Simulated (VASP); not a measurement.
# LaHg (Pm-3m) in VASP: single point with PBEsol+D3(BJ)

Aim: the single point of LaHg with PBEsol+D3(BJ).

Program: VASP 6.6.1. These are calculated values, not measurements. Logs are shortened: lines on timing, memory, paths and dates and some standing lists are left out, and cuts for length are marked.

## (1) The cell of the first run

It takes space group Pm-3m (No. 221, cubic). Conventional cell: a = 3.864 Å, b = 3.864 Å, c = 3.864 Å, α = 90.00°, β = 90.00°, γ = 90.00°. Within 4.4 Å of La (site symmetry m-3m) lie 8 Hg at 3.35 Å and 6 La at 3.86 Å. Hg (site symmetry m-3m) has 8 La at 3.35 Å and 6 Hg at 3.86 Å within 4.4 Å.

## (2) Single point, PBEsol+D3(BJ)

Input file INCAR:

```
SYSTEM = LaHg
ALGO = Normal ; EDIFF = 1E-6
ENCUT = 500 ; GGA = PS
GGA_COMPAT = .False. ; ISIF = 2
ISMEAR = 1 ; IVDW = 12
LASPH = .True. ; LCHARG = .False.
LMAXMIX = 6 ; LREAL = .False.
LWAVE = .False. ; NBANDS = 31
NELM = 200 ; PREC = Accurate
SIGMA = 0.05
```

Input file KPOINTS:

```
k-points
0
Gamma
  4 4 2
  0 0 0
```

Input file POSCAR:

```
LaHg
1.0
    3.8640000000      0.0000000000      0.0000000000
    0.0000000000      3.8640000000      0.0000000000
    0.0000000000      0.0000000000      7.7280000000
La Hg
2 2
Direct
    0.5000000000      0.5000000000      0.2500000000
    0.5000000000      0.5000000000      0.7500000000
    0.0000000000      0.0000000000      0.0000000000
    0.0000000000      0.0000000000      0.5000000000
```

Potentials or basis: VASP PAW PBE potentials, release 64 (La, Hg).

Started as:

```console
cat potpaw_PBE.64/La/POTCAR potpaw_PBE.64/Hg/POTCAR > POTCAR
mpirun -np 1 vasp_std > vasp.out
```

OUTCAR:

```text
SYSTEM = LaHg
   EDIFF = 1E-6
   ENCUT = 500
   GGA = PS
   ISIF = 2
   ISMEAR = 1
   IVDW = 12
   LASPH = .True.
   LREAL = .False.
   NELM = 200
   PREC = Accurate
 IVDW          = 12

 ion  position               nearest neighbor table
   1  0.500  0.500  0.250-   3 3.35   4 3.35   3 3.35   4 3.35   3 3.35   4 3.35   3 3.35   4 3.35

   2  0.500  0.500  0.750-   3 3.35   4 3.35   3 3.35   4 3.35   3 3.35   4 3.35   3 3.35   4 3.35

   3  0.000  0.000  0.000-   1 3.35   2 3.35   1 3.35   2 3.35   1 3.35   2 3.35   1 3.35   2 3.35
                             4 3.86   4 3.86
   4  0.000  0.000  0.500-   1 3.35   2 3.35   1 3.35   2 3.35   1 3.35   2 3.35   1 3.35   2 3.35
                             3 3.86   3 3.86

  LATTYP: Found a simple tetragonal cell.
 ALAT       =     3.8640000000
 C/A-ratio  =     2.0000000000

  Lattice vectors:

 A1 = (   3.8640000000,   0.0000000000,   0.0000000000)
 A2 = (   0.0000000000,   3.8640000000,   0.0000000000)
 A3 = (   0.0000000000,   0.0000000000,   7.7280000000)

Analysis of symmetry for initial positions (statically):
=====================================================================
 Subroutine PRICEL returns following result:

  LATTYP: Found a simple cubic cell.
 ALAT       =     3.8640000000

  Lattice vectors:

 A1 = (   3.8640000000,   0.0000000000,   0.0000000000)
 A2 = (   0.0000000000,   3.8640000000,   0.0000000000)
 A3 = (   0.0000000000,   0.0000000000,   3.8640000000)

   2 primitive cells build up your supercell.

 Routine SETGRP: Setting up the symmetry group for a
 simple tetragonal supercell.

 Subroutine GETGRP returns: Found 16 space group operations
 (whereof 16 operations were pure point group operations)
 out of a pool of 16 trial point group operations.

The static configuration has the point symmetry D_4h.

Analysis of symmetry for dynamics (positions and initial velocities):
=====================================================================
 Subroutine PRICEL returns following result:

  LATTYP: Found a simple cubic cell.
 ALAT       =     3.8640000000

  Lattice vectors:

 A1 = (   3.8640000000,   0.0000000000,   0.0000000000)
 A2 = (   0.0000000000,   3.8640000000,   0.0000000000)
 A3 = (   0.0000000000,   0.0000000000,   3.8640000000)
[... 90 lines left out ...]
   ICHARG =      2    charge: 1-file 2-atom 10-const
   ISPIN  =      1    spin polarized calculation?
   LNONCOLLINEAR =      F non collinear calculations
   LSORBIT =      F    spin-orbit coupling
   LASPH  =      T    aspherical Exc in radial PAW
   ENCUT  =  500.0 eV  36.75 Ry    6.06 a.u.   7.04  7.04 14.09*2*pi/ulx,y,z
   NELM   =    200;   NELMIN=  2; NELMDL= -5     # of ELM steps
   EDIFF  = 0.1E-05   stopping-criterion for ELM
   LREAL  =      F    real-space projection
   EDIFFG = 0.1E-04   stopping-criterion for IOM
   NSW    =      0    number of steps for IOM
   IBRION =     -1    ionic relax: 0-MD 1-quasi-New 2-CG
   NFREE  =      0    steps in history (QN), initial steepest desc. (CG)
   ISIF   =      2    stress and relaxation
   ISYM   =      2    0-nonsym 1-usesym 2-fastsym
   POTIM  = 0.5000    time-step for ionic-motion
   TEBEG  =    0.0;   TEEND  =   0.0 temperature during run
   PSTRESS=    0.0 pullay stress
   NELECT =      46.0000    total number of electrons
   NUPDOWN=      -1.0000    fix difference up-down
   EMIN   =  10.00;   EMAX   =-10.00  energy-range for DOS
   EFERMI =   0.00;   METHOD = LEGACY
   ISMEAR =     1;   SIGMA  =   0.05  broadening in eV -4-tet -1-fermi 0-gaus
   EFERMI_NEDOS =   21; number of points for ismear=-14 and -15
   IALGO  =     38    algorithm
   IMIX   =      4    mixing-type and parameters
     AMIX     =   0.40;   BMIX     =  1.00
     AMIX_MAG =   1.60;   BMIX_MAG =  1.00
  volume/ion in A,a.u.               =      28.85       194.66
  Fermi-wavevector in a.u.,A,eV,Ry     =   1.204889  2.276910 19.752356  1.451757
  Thomas-Fermi vector in A             =   2.340601
   LORBIT       =      0    0 simple, 1 ext, 2 COOP (PROOUT), +10 PAW based schemes
   GGA     = PS    functional components
   LHFCALC =     F    Hartree Fock is set to
   AEXX    =    0.0000 exact exchange contribution
   IVDW    =    12    specifies the selected vdW correction
   LEPSILON=     F    determine dielectric tensor
   LRPA    =     F    only Hartree local field effects (RPA)
 non-spin polarized calculation
 Methfessel and Paxton  Order N= 1 SIGMA  =   0.05
  energy-cutoff  :      500.00
  volume of cell :      115.38
 maximum number of plane-waves:      2964
   NGX = 15   NGY = 15   NGZ = 29

 number of electron      45.9999995 magnetization

 Free energy of the ion-electron system (eV)
  ---------------------------------------------------
  ext. energy  EPLUGINS =         0.00000000
  ---------------------------------------------------
  free energy    TOTEN  =       -14.10845472 eV

  energy without entropy =      -14.10756806  energy(sigma->0) =      -14.10815917

 E-fermi :   6.3954     XC(G=0): -10.4529

 val. band max:        6.3766251979   @ k =   0.2500   0.0000   0.0000
 cond. band min:       6.4285415538   @ k =   0.0000   0.0000   0.0000
 fundamental gap:      0.0519163559
 Fermi energy:         6.3954047363

 k-point     1 :       0.0000    0.0000    0.0000
  band No.  band energies     occupation
      1     -26.5907      2.00000
      2     -26.5409      2.00000
      3     -10.6963      2.00000
      4     -10.0125      2.00000
      5     -10.0125      2.00000
      6     -10.0125      2.00000
[... 397 lines left out ...]
     30       8.0862      0.00000
     31       8.0862      0.00000

------------------------ aborting loop because EDIFF is reached ----------------------------------------

 Edisp (eV)   -1.93900

 E8    (eV) :    -1.4305

  FORCE on cell =-STRESS in cart. coord.  units (eV):
  Direction    XX          YY          ZZ          XY          YZ          ZX
  --------------------------------------------------------------------------------------
  -------------------------------------------------------------------------------------
  Total      -3.58351    -3.58351    -3.58338     0.00000    -0.00000     0.00000
  in kB     -49.75969   -49.75969   -49.75791     0.00000    -0.00000     0.00000
  external pressure =      -49.76 kB  Pullay stress =        0.00 kB

 VOLUME and BASIS-vectors are now :
 -----------------------------------------------------------------------------
  energy-cutoff  :      500.00
  volume of cell :      115.38
      direct lattice vectors                 reciprocal lattice vectors
     3.864000000  0.000000000  0.000000000     0.258799172  0.000000000  0.000000000
     0.000000000  3.864000000  0.000000000     0.000000000  0.258799172  0.000000000
     0.000000000  0.000000000  7.728000000     0.000000000  0.000000000  0.129399586

 POSITION                                       TOTAL-FORCE (eV/Angst)
 -----------------------------------------------------------------------------------
      1.93200      1.93200      1.93200         0.000000      0.000000     -0.000000
      1.93200      1.93200      5.79600        -0.000000      0.000000      0.000000
      0.00000      0.00000      0.00000         0.000000     -0.000000      0.000000
      0.00000      0.00000      3.86400         0.000000     -0.000000     -0.000000
 -----------------------------------------------------------------------------------
    total drift:                               -0.000000      0.000000      0.000000

  FREE ENERGIE OF THE ION-ELECTRON SYSTEM (eV)
  ---------------------------------------------------
  free  energy   TOTEN  =       -16.0474566486 eV

  energy  without entropy=      -16.0465699802  energy(sigma->0) =      -16.04716109
```

OSZICAR:

```text
N       E                     dE             d eps       ncg     rms          rms(c)
DAV:   1     0.493450827292E+03    0.49345E+03   -0.17626E+04   752   0.207E+03
DAV:   2     0.108130644743E+03   -0.38532E+03   -0.35291E+03   952   0.342E+02
DAV:   3    -0.343416240199E+01   -0.11156E+03   -0.10894E+03  1144   0.181E+02
DAV:   4    -0.142517746864E+02   -0.10818E+02   -0.10265E+02  1364   0.626E+01
DAV:   5    -0.151138058908E+02   -0.86203E+00   -0.84090E+00  1312   0.151E+01    0.632E+00
DAV:   6    -0.141035051062E+02    0.10103E+01   -0.61549E+00  1312   0.165E+01    0.462E+00
DAV:   7    -0.141274679015E+02   -0.23963E-01   -0.66049E-01  1296   0.617E+00    0.258E+00
DAV:   8    -0.141093373956E+02    0.18131E-01   -0.56495E-02  1344   0.179E+00    0.426E-01
DAV:   9    -0.141077212110E+02    0.16162E-02   -0.93527E-03  1280   0.649E-01    0.939E-02
DAV:  10    -0.141081397602E+02   -0.41855E-03   -0.23639E-03  1336   0.295E-01    0.635E-02
DAV:  11    -0.141083192701E+02   -0.17951E-03   -0.65265E-04  1280   0.115E-01    0.481E-02
DAV:  12    -0.141084443816E+02   -0.12511E-03   -0.12987E-03  1288   0.167E-01    0.233E-02
DAV:  13    -0.141084537063E+02   -0.93247E-05   -0.12534E-04  1376   0.705E-02    0.103E-02
DAV:  14    -0.141084541579E+02   -0.45156E-06   -0.22732E-05  1184   0.242E-02    0.477E-03
DAV:  15    -0.141084548766E+02   -0.71870E-06   -0.17881E-05  1184   0.182E-02    0.132E-03
DAV:  16    -0.141084547238E+02    0.15282E-06   -0.16895E-06   880   0.790E-03
   1 F= -.16047457E+02 E0= -.16047161E+02  d E =-.886668E-03
```

stdout:

```text
POSCAR found type information on POSCAR LaHg
 POSCAR found :  2 types and       4 ions
 scaLAPACK will be used
 -----------------------------------------------------------------------------
|                                                                             |
|                                                                             |
|     You enforced a specific xc type in the INCAR file but a different       |
|     I HOPE YOU KNOW WHAT YOU ARE DOING!                                     |
|                                                                             |
 -----------------------------------------------------------------------------

 LDA part: xc-table for (Slater+PW92), standard interpolation
 POSCAR, INCAR and KPOINTS ok, starting setup
 FFT: planning ... GRIDC
 FFT: planning ... GRID_SOFT
 FFT: planning ... GRID
 WAVECAR not read
 entering main loop
```

Run time: 51 s. Hardware: 1 thread of Intel Xeon Platinum 8259CL at 2.50GHz (Skylake/Cascade Lake), shared host; peak memory 0.23 GiB.

What came out:

```
Free energy                : -16.0475 eV
Pressure                   : -5.0 GPa
Band gap on the k mesh     : zero (bands 23 and 24 overlap by 1.75 eV)
Dispersion energy per atom : -0.485 eV
```

Caveat: the k points lie up to 0.41 Å⁻¹ apart, too coarse for converged energies and pressures of a metal; the PAW data sets were made with another functional, which shifts forces and pressure a little; spin-orbit coupling is left out, which moves the levels of the heavy elements.
